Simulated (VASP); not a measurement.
# YTe (Fm-3m) in VASP: a series of runs, part 3 of 3

VASP 6.6.1. The steps go on from the part before.

### Step 6. Single point, r2SCAN (32.21 Å³/atom)

This run uses another cell than the first one, of 32.21 Å³/atom.

Contents of POSCAR:

```
YTe
1.0
    0.0000000000      3.1816327494      3.1816327494
    3.1816327494      0.0000000000      3.1816327494
    3.1816327494      3.1816327494      0.0000000000
Y Te
1 1
Direct
    0.5000000000      0.5000000000      0.5000000000
    0.0000000000      0.0000000000      0.0000000000
```

Contents of INCAR.step1:

```
SYSTEM = YTe
ALGO = Normal
EDIFF = 1E-4
ENCUT = 520
GGA = PE
ISMEAR = 0
LASPH = .TRUE.
LCHARG = .FALSE.
LREAL = .FALSE.
LWAVE = .TRUE.
NBANDS = 16
NELM = 60
PREC = Accurate
SIGMA = 0.1
```

Contents of INCAR.step2:

```
SYSTEM = YTe
ALGO = Normal
EDIFF = 1E-6
ENCUT = 520
ISIF = 2
ISMEAR = 0
ISTART = 1
LASPH = .TRUE.
LCHARG = .TRUE.
LELF = .TRUE.
LMIXTAU = .TRUE.
LREAL = .FALSE.
LVHAR = .TRUE.
LWAVE = .FALSE.
METAGGA = R2SCAN
NBANDS = 16
NELM = 60
PREC = Accurate
SIGMA = 0.1
```

Contents of KPOINTS:

```
k-points
0
G
  12 12 12
  0 0 0
```

Potentials or basis: VASP PAW PBE potentials, release 64 (Y_sv, Te).

Command:

```bash
$ cat potpaw_PBE.64/Y_sv/POTCAR potpaw_PBE.64/Te/POTCAR > POTCAR
$ cp INCAR.step1 INCAR
$ mpirun -np 1 vasp_std > vasp.out
$ cp INCAR.step2 INCAR
$ mpirun -np 1 vasp_std > vasp.out
```

OUTCAR:

```text
SYSTEM = YTe
   EDIFF = 1E-6
   ENCUT = 520
   ISIF = 2
   ISMEAR = 0
   ISTART = 1
   LASPH = .TRUE.
   LREAL = .FALSE.
   METAGGA = R2SCAN
   NELM = 60
   PREC = Accurate

 ion  position               nearest neighbor table
   1  0.500  0.500  0.500-   2 3.18   2 3.18   2 3.18   2 3.18   2 3.18   2 3.18
   2  0.000  0.000  0.000-   1 3.18   1 3.18   1 3.18   1 3.18   1 3.18   1 3.18

  LATTYP: Found a face centered cubic cell.
 ALAT       =     6.3632654988

  Lattice vectors:

 A1 = (   0.0000000000,   3.1816327494,   3.1816327494)
 A2 = (   3.1816327494,   0.0000000000,   3.1816327494)
 A3 = (   3.1816327494,   3.1816327494,   0.0000000000)

Analysis of symmetry for initial positions (statically):
=====================================================================
 Subroutine PRICEL returns:
 Original cell was already a primitive cell.

 Routine SETGRP: Setting up the symmetry group for a
 face centered cubic supercell.

 Subroutine GETGRP returns: Found 48 space group operations
 (whereof 48 operations were pure point group operations)
 out of a pool of 48 trial point group operations.

The static configuration has the point symmetry O_h .

Analysis of symmetry for dynamics (positions and initial velocities):
=====================================================================
 Subroutine PRICEL returns:
 Original cell was already a primitive cell.

 Routine SETGRP: Setting up the symmetry group for a
 face centered cubic supercell.

 Subroutine GETGRP returns: Found 48 space group operations
 (whereof 48 operations were pure point group operations)
 out of a pool of 48 trial point group operations.

The dynamic configuration has the point symmetry O_h .

 Subroutine INISYM returns: Found 48 space group operations
 (whereof 48 operations are pure point group operations),
 and found     1 'primitive' translations

----------------------------------------------------------------------------------------

                                     Primitive cell

[... 105 lines left out ...]
   ISMEAR =     0;   SIGMA  =   0.10  broadening in eV -4-tet -1-fermi 0-gaus
   EFERMI_NEDOS =   21; number of points for ismear=-14 and -15
   IALGO  =     38    algorithm
   IMIX   =      4    mixing-type and parameters
     AMIX     =   0.40;   BMIX     =  1.00
     AMIX_MAG =   1.60;   BMIX_MAG =  1.00
  volume/ion in A,a.u.               =      32.21       217.34
  Fermi-wavevector in a.u.,A,eV,Ry     =   1.050101  1.984403 15.003310  1.102712
  Thomas-Fermi vector in A             =   2.185091
   LORBIT       =      0    0 simple, 1 ext, 2 COOP (PROOUT), +10 PAW based schemes
   METAGGA = R2SCAN    functional components
   LHFCALC =     F    Hartree Fock is set to
   AEXX    =    0.0000 exact exchange contribution
   IVDW    =     0    specifies the selected vdW correction
   LEPSILON=     F    determine dielectric tensor
   LRPA    =     F    only Hartree local field effects (RPA)
 non-spin polarized calculation
 Gauss-broadening in eV      SIGMA  =   0.10
  energy-cutoff  :      520.00
  volume of cell :       64.41
 maximum number of plane-waves:      1762
 NGX is ok and might be reduce to    36
   NGX = 17   NGY = 17   NGZ = 17

 number of electron      17.0000000 magnetization

 Free energy of the ion-electron system (eV)
  ---------------------------------------------------
  ext. energy  EPLUGINS =         0.00000000
  ---------------------------------------------------
  free energy    TOTEN  =       -48.66120379 eV

  energy without entropy =      -48.65712161  energy(sigma->0) =      -48.65916270

 E-fermi :   6.2312     XC(G=0):  -9.7839

 val. band max:        6.2296812276   @ k =   0.1667   0.0000   0.0000
 cond. band min:       6.3012415038   @ k =   0.0833   0.0833   0.0000
 fundamental gap:      0.0715602762
 Fermi energy:         6.2311781669

 k-point     1 :       0.0000    0.0000    0.0000
  band No.  band energies     occupation
      1     -39.7641      2.00000
      2     -19.0617      2.00000
      3     -19.0617      2.00000
      4     -19.0617      2.00000
      5      -7.3532      2.00000
      6       3.4459      2.00000
[... 433 lines left out ...]
      3     -19.0790      2.00000
      4     -19.0684      2.00000
      5      -6.5132      2.00000
      6       0.1655      2.00000
[... 8 lines left out ...]
     15      11.6291      0.00000
     16      11.9580      0.00000

 [... further k-points ...]
[... 5 lines left out ...]
  --------------------------------------------------------------------------------------
  -------------------------------------------------------------------------------------
  Total       -2.0541715     -2.0541715     -2.0541715      0.0000000      0.0000000      0.0000000
  in kB      -51.0936748    -51.0936748    -51.0936748      0.0000000      0.0000000      0.0000000
  external PRESSURE =     -51.0936748 kB  Pullay stress =       0.0000000 kB

 VOLUME and BASIS-vectors are now :
 -----------------------------------------------------------------------------
  energy-cutoff  :      520.00
  volume of cell :       64.41
      direct lattice vectors                 reciprocal lattice vectors
     0.000000000  3.181632749  3.181632749    -0.157152016  0.157152016  0.157152016
     3.181632749  0.000000000  3.181632749     0.157152016 -0.157152016  0.157152016
     3.181632749  3.181632749  0.000000000     0.157152016  0.157152016 -0.157152016

 POSITION                                       TOTAL-FORCE (eV/Angst)
 -----------------------------------------------------------------------------------
      3.18163      3.18163      3.18163        -0.000000     -0.000000     -0.000000
      0.00000      0.00000      0.00000         0.000000      0.000000      0.000000
 -----------------------------------------------------------------------------------
    total drift:                                0.000000      0.000000      0.000000

  FREE ENERGIE OF THE ION-ELECTRON SYSTEM (eV)
  ---------------------------------------------------
  free  energy   TOTEN  =       -48.6612037943 eV

  energy  without entropy=      -48.6571216075  energy(sigma->0) =      -48.65916270
```

OUTCAR.step1:

```text
SYSTEM = YTe
   EDIFF = 1E-4
   ENCUT = 520
   GGA = PE
   ISMEAR = 0
   LASPH = .TRUE.
   LREAL = .FALSE.
[... 677 lines left out ...]
      3.18163      3.18163      3.18163         0.000000      0.000000      0.000000
      0.00000      0.00000      0.00000         0.000000     -0.000000     -0.000000
 -----------------------------------------------------------------------------------
    total drift:                                0.000000      0.000000      0.000000

  FREE ENERGIE OF THE ION-ELECTRON SYSTEM (eV)
  ---------------------------------------------------
  free  energy   TOTEN  =       -12.1236848083 eV

  energy  without entropy=      -12.1191585342  energy(sigma->0) =      -12.12142167
```

OSZICAR.step1:

```text
N       E                     dE             d eps       ncg     rms          rms(c)
DAV:   1     0.578521238151E+02    0.57852E+02   -0.72650E+03  2320   0.896E+02
DAV:   2    -0.860979413259E+01   -0.66462E+02   -0.62784E+02  3192   0.199E+02
DAV:   3    -0.126193781683E+02   -0.40096E+01   -0.39741E+01  3760   0.340E+01
DAV:   4    -0.127238710216E+02   -0.10449E+00   -0.10442E+00  3008   0.522E+00
DAV:   5    -0.127257433417E+02   -0.18723E-02   -0.18722E-02  3248   0.614E-01    0.176E+01
DAV:   6    -0.121947649066E+02    0.53098E+00   -0.71897E-01  2584   0.439E+00    0.132E+01
DAV:   7    -0.121366313346E+02    0.58134E-01   -0.45293E-01  3136   0.349E+00    0.400E+00
DAV:   8    -0.121249915708E+02    0.11640E-01   -0.98830E-02  2504   0.175E+00    0.334E-01
DAV:   9    -0.121237666136E+02    0.12250E-02   -0.52100E-03  2824   0.450E-01    0.222E-01
DAV:  10    -0.121236848083E+02    0.81805E-04   -0.46694E-04  3016   0.120E-01
   1 F= -.12123685E+02 E0= -.12121422E+02  d E =-.452627E-02
```

Wall time 2.1 min (1 thread of Intel Xeon 6975P-C (Granite Rapids), shared host); peak memory 0.28 GiB.

Results:

```yaml
Free_energy: -48.6612 eV
Pressure: -5.1 GPa
Band_gap_on_the_k_mesh: zero (an odd number of electrons rules out a gap without spin polarisation)
```

Caveat: the cell stands under tension; the PAW data sets were made with another functional, which shifts forces and pressure a little; spin-orbit coupling is left out, which moves the levels of the heavy elements.

### Step 7. The runs side by side

```tsv
cell	gap on the mesh (eV)	pressure (GPa)
a = 4.359 Å, angles 60.0°, 2 atoms	none	0.0
a = 4.402 Å, angles 60.0°, 2 atoms	none	-1.8
a = 4.444 Å, angles 60.0°, 2 atoms	none	-3.4
a = 4.500 Å, angles 60.0°, 2 atoms	none	-5.1
```

Alike in all rows: task single point; level r2SCAN; potentials or basis VASP PAW PBE potentials, release 64 (Y_sv, Te); no spin polarisation; k mesh 12 × 12 × 12; cutoff (eV) 520; smearing gaussian 0.1 eV.

Caveats: the PAW data sets were made with another functional, which shifts forces and pressure a little; spin-orbit coupling is left out, which moves the levels of the heavy elements; the cell stands under tension (at least some runs).

Absolute energies hang on the potentials; compare differences alone.
